How well do common density functionals give the distance between neighbouring copper atoms that X-ray absorption finds in small PtCu clusters? Seven calculations are set against the measurement, one of them deliberately coarse.

The measurement is from "Platinum–copper single atom alloy catalysts with high performance towards glycerol hydrogenolysis" (2019, doi:10.1038/s41467-019-13685-2).

**(a) What does the measured distance represent, and which levels reproduce it?**

*Solution.* A fit to the in situ Cu K-edge EXAFS of the fresh catalyst gives a mean Cu–Cu distance of 2.56 Å with about 8.9 neighbours. Bulk copper has 12; a lower number is expected for clusters averaging about 2.7 nm, and partial oxidation lowers it further. The fit also has a weak Cu–O shell at 1.86 Å, and the authors read the copper as mainly metallic with some Cu⁺. The main text gives neither an error nor a measuring temperature for the distance; first-shell distances of this kind are typically good to roughly 0.01 to 0.02 Å. In the same study a platinum foil gave 2.77 Å, which is also the handbook value as I recall it, so no gross error of scale is apparent.

The model is pure, infinite face-centred cubic copper, whose neighbour distance follows from the lattice constant alone. Semilocal functionals suit this quantity. LDA is expected to bind too tightly, PBE to be slightly loose and RPBE looser still. PBEsol was designed for solids, r2SCAN adds the kinetic-energy density at higher cost, and D3 adds pairwise dispersion to PBE. All levels were run in VASP 6.6.1 with an $18\times18\times18$ mesh and 600 eV, except the coarse one, which has $9\times9\times9$ and 300 eV. An AM05 relaxation was also planned but did not finish in time. The results are these:

```
quantity                              level                       computed  measured  computed − measured
Cu–Cu nearest-neighbour distance (Å)  PBE, coarse k mesh, 300 eV  2.554     2.56      −0.006 (−0.2 %)
                                      LDA                         2.492               −0.068 (−2.6 %)
                                      PBE                         2.571               +0.011 (+0.4 %)
                                      PBE+D3(BJ)                  2.524               −0.036 (−1.4 %)
                                      PBEsol                      2.524               −0.036 (−1.4 %)
                                      r2SCAN                      2.533               −0.027 (−1.1 %)
                                      RPBE                        2.602               +0.042 (+1.7 %)
```

The computed nuclei are static. Zero-point and thermal motion at room temperature would lengthen each computed distance, for copper by about 0.5 % as I recall, or a little over 0.01 Å. That would enlarge the surplus of PBE and reduce the deficit of r2SCAN, leaving r2SCAN somewhat the nearer of the two. PBEsol and PBE+D3(BJ) would remain short by a little over 0.02 Å, about as much as PBE would then be long, and all three would lie at or just beyond the likely uncertainty of the measurement. The LDA deficit would remain well outside it, and the RPBE surplus would grow. LDA is thus clearly too short and RPBE clearly too long, while the levels between them cannot be firmly ranked on this evidence.

These verdicts do not depend on the clusters being bulk-like. The starting cell, a database entry for copper, also has 2.56 Å, so the functionals fare much the same against the bulk metal.

**(b) How is the distance computed, and what does the dispersion correction do to it?**

*Solution.* One atom in a primitive cell is enough. Symmetry fixes its position, so only the cell relaxes. The r2SCAN run shows the procedure; `ISIF = 3` frees the cell and `METAGGA` selects the functional.

The input:

```
=== INCAR ===
PREC = Accurate ; ENCUT = 600
EDIFF = 1E-6 ; ISMEAR = 1
SIGMA = 0.1 ; LREAL = False
LASPH = True ; NELM = 80
ALGO = Normal ; ISIF = 3
LWAVE = False ; LCHARG = False
METAGGA = R2SCAN ; LMIXTAU = True
IBRION = 2 ; NSW = 90
EDIFFG = -0.01
=== KPOINTS ===
Automatic mesh
0
Gamma
  18 18 18
=== POSCAR ===
Cu
1.0
    0.0000000000      1.8075000000      1.8075000000
    1.8075000000      0.0000000000      1.8075000000
    1.8075000000      1.8075000000      0.0000000000
Cu
1
Direct
    0.0000000000      0.0000000000      0.0000000000
=== PAW datasets ===
Cu (PBE set)
```

Command:

```
mpirun -np 1 vasp_std > vasp.out
```

What it prints ([...] marks what is left out):

```
--- OSZICAR ---
   1 F= -.10823186E+02 E0= -.10823162E+02  d E =-.108232E+02
   2 F= -.10825547E+02 E0= -.10825517E+02  d E =-.236159E-02
   3 F= -.10827222E+02 E0= -.10827189E+02  d E =-.403667E-02
--- OUTCAR ---
The static configuration has the point symmetry O_h .
 Subroutine INISYM returns: Found 48 space group operations
 Found    195 irreducible k-points:
   k-points           NKPTS =    195   k-points in BZ     NKDIM =    195   number of bands    NBANDS=      9
[...]
  in kB       -0.9283958     -0.9283958     -0.9283958      0.0000000     -0.0000000      0.0000000
  external PRESSURE =      -0.9283958 kB  Pullay stress =       0.0000000 kB
[...]
 VOLUME and BASIS-vectors are now :
  energy-cutoff  :      600.00
  volume of cell :       11.50
      direct lattice vectors                 reciprocal lattice vectors
     0.000000000  1.791428300  1.791428300    -0.279106900  0.279106900  0.279106900
     1.791428300 -0.000000000  1.791428300     0.279106900 -0.279106900  0.279106900
     1.791428300  1.791428300 -0.000000000     0.279106900  0.279106900 -0.279106900
[...]
 POSITION                                       TOTAL-FORCE (eV/Angst)
      0.00000      0.00000      0.00000        -0.000000      0.000000     -0.000000
[...]
  FREE ENERGIE OF THE ION-ELECTRON SYSTEM (eV)
  free  energy   TOTEN  =       -10.8272222527 eV
  energy  without entropy=      -10.8271213382  energy(sigma->0) =      -10.82718861
[...]
 reached required accuracy - stopping structural energy minimisation
[...]
```

The run used 2.6 min of wall time (2.6 min of CPU time) on 1 MPI rank of Intel Xeon Platinum 8488C (Sapphire Rapids), shared host; peak memory 0.15 GiB.

The line "reached required accuracy" confirms that the relaxation converged. The result is in the direct lattice vectors: their nonzero component, 1.791 Å, times $\sqrt{2}$ is the neighbour distance, 2.533 Å. A second relaxation then restarts from this cell, so that the plane-wave basis matches the new volume. After it, the pressure left is below 0.05 GPa at every level, too little to matter for a metal as stiff as copper.

For PBE+D3(BJ) the functional changes and `IVDW = 12` switches on the dispersion term:

The input, as changes against the previous one (- removed, + added):

```diff
+INCAR: GGA = PE
+INCAR: IVDW = 12
-INCAR: LMIXTAU = T
-INCAR: METAGGA = R2SCAN
```

Run as:

```
mpirun -np 1 vasp_std > vasp.out
```

Output ([...] marks what is left out):

```
--- OSZICAR ---
   1 F= -.43098776E+01 E0= -.43098793E+01  d E =-.430988E+01
   2 F= -.43155347E+01 E0= -.43155209E+01  d E =-.565708E-02
   3 F= -.43183202E+01 E0= -.43183026E+01  d E =-.844260E-02
--- OUTCAR ---
The static configuration has the point symmetry O_h .
 Subroutine INISYM returns: Found 48 space group operations
 Found    195 irreducible k-points:
[...]
  in kB       0.14478     0.14478     0.14478    -0.00000    -0.00000    -0.00000
  external pressure =        0.14 kB  Pullay stress =        0.00 kB
[...]
 VOLUME and BASIS-vectors are now :
  energy-cutoff  :      600.00
  volume of cell :       11.36
      direct lattice vectors                 reciprocal lattice vectors
     0.000000000  1.783992033  1.783992033    -0.280270310  0.280270310  0.280270310
     1.783992033 -0.000000000  1.783992033     0.280270310 -0.280270310  0.280270310
     1.783992033  1.783992033 -0.000000000     0.280270310  0.280270310 -0.280270310
[...]
 POSITION                                       TOTAL-FORCE (eV/Angst)
      0.00000     -0.00000      0.00000        -0.000000     -0.000000     -0.000000
[...]
  FREE ENERGIE OF THE ION-ELECTRON SYSTEM (eV)
  free  energy   TOTEN  =        -4.3183202060 eV
  energy  without entropy=       -4.3182674866  energy(sigma->0) =       -4.31830263
[...]
 reached required accuracy - stopping structural energy minimisation
[...]
```

The run used 24 s of wall time (23 s of CPU time) on 1 MPI rank of Intel Xeon Platinum 8488C (Sapphire Rapids), shared host; peak memory 0.16 GiB.

The distance is 2.524 Å after the restart, against 2.571 Å for plain PBE at the same mesh and cutoff. The correction therefore turns a surplus into a deficit: a larger one as tabled, one of similar size once thermal motion is allowed for. The likely reason is that a sum over atom pairs neglects much of the screening by conduction electrons, and so binds a metal too strongly. That PBEsol gives the same distance is a coincidence of two different constructions.

This bears on the paper's own calculations, which used PBE with DFT-D3 for adsorption on Cu(111) slabs with and without a Pt atom. Dispersion is wanted there for glycerol on the surface. The main text does not state the lattice constant of those slabs; one built on the value found here with D3(BJ) would, however, be compressed by 1.4 % relative to the measured distance.

On the same processor type, the two r2SCAN relaxations together took about eight times the CPU time of the two PBE+D3(BJ) ones, with 64 electronic iterations against 42. For one atom that is still only minutes on a single core.

**(c) The coarse PBE run misses by only 0.006 Å. Is it the best calculation?**

*Solution.* No. Its input differs from plain PBE only in mesh and cutoff:

The input, as changes against the previous one (- removed, + added):

```diff
-INCAR: ENCUT = 600
+INCAR: ENCUT = 300
-INCAR: IVDW = 12
-KPOINTS: Gamma 18 18 18
+KPOINTS: Gamma 9 9 9
```

Run as:

```
mpirun -np 1 vasp_std > vasp.out
```

Printed output ([...] marks what is left out):

```
--- OSZICAR ---
   1 F= -.37398735E+01 E0= -.37398400E+01  d E =-.373987E+01
   2 F= -.37398901E+01 E0= -.37398571E+01  d E =-.166137E-04
   3 F= -.37399235E+01 E0= -.37398903E+01  d E =-.500114E-04
--- OUTCAR ---
The static configuration has the point symmetry O_h .
 Subroutine INISYM returns: Found 48 space group operations
 Found     35 irreducible k-points:
   k-points           NKPTS =     35   k-points in BZ     NKDIM =     35   number of bands    NBANDS=      9
[...]
  in kB        0.7134515      0.7134515      0.7134515      0.0000000     -0.0000000     -0.0000000
  external PRESSURE =       0.7134515 kB  Pullay stress =       0.0000000 kB
[...]
 VOLUME and BASIS-vectors are now :
  energy-cutoff  :      300.00
  volume of cell :       11.78
      direct lattice vectors                 reciprocal lattice vectors
     0.000000000  1.805834521  1.805834521    -0.276880298  0.276880298  0.276880298
     1.805834521  0.000000000  1.805834521     0.276880298 -0.276880298  0.276880298
     1.805834521  1.805834521  0.000000000     0.276880298  0.276880298 -0.276880298
[...]
 POSITION                                       TOTAL-FORCE (eV/Angst)
      0.00000      0.00000      0.00000         0.000000     -0.000000     -0.000000
[...]
  FREE ENERGIE OF THE ION-ELECTRON SYSTEM (eV)
  free  energy   TOTEN  =        -3.7399235091 eV
  energy  without entropy=       -3.7398237715  energy(sigma->0) =       -3.73989026
[...]
 reached required accuracy - stopping structural energy minimisation
[...]
```

It took 2.3 s of wall time (1.9 s of CPU time) on 1 MPI rank of Intel Xeon 6975P-C (Granite Rapids), shared host; peak memory 0.11 GiB.

The result, 2.554 Å, lies 0.017 Å below that of the finer PBE run. This numerical shift is larger than either run's distance from experiment, and it happens to oppose the surplus of PBE.

The cutoff is the first suspect. As I recall, 300 eV is close to the default for this copper dataset, which serves for a fixed cell but is low for relaxing one. An incomplete basis adds a spurious stress that shrinks the cell, and the zero printed after "Pullay stress" means that no correction for it was applied. The thinner mesh may also contribute, with either sign. A run with 300 eV on the fine mesh would separate the two.

What remains unsettled is why the clusters show the bulk distance at all. The paper reports about half of the copper atoms at the surface, and surface tension should shorten the mean distance in such particles by some tenths of a per cent, perhaps 1 %. Platinum could offset this: the Pt-richer particles have a Cu(111) spacing of 0.211 nm. But in the single-atom catalyst the measured Pt–Cu distance is 2.57 Å, hardly longer than Cu–Cu, so the few platinum atoms seem to stretch their surroundings little. Its Cu(111) spacing is 0.209 nm, in agreement with the platinum-free sample, though the MgO support has a fringe at 0.210 nm that is hard to tell apart. Under glycerol the authors find the Cu–Cu shell almost unchanged in distance although its coordination number falls to 4.2. They put that fall down to partial oxidation of the copper, so it is no clean test of size, but it gives no sign of a strong contraction either. The shortening may be hidden in the error of the fit, or be offset by oxygen and the support. A bulk crystal has no surface and cannot decide between these; relaxing a whole cluster, with and without oxygen, would be the place to start.

1 further measured value of the paper is not compared: no like quantity was computed, the conditions lie outside the computed range, the units could not be converted, or the value follows from others.
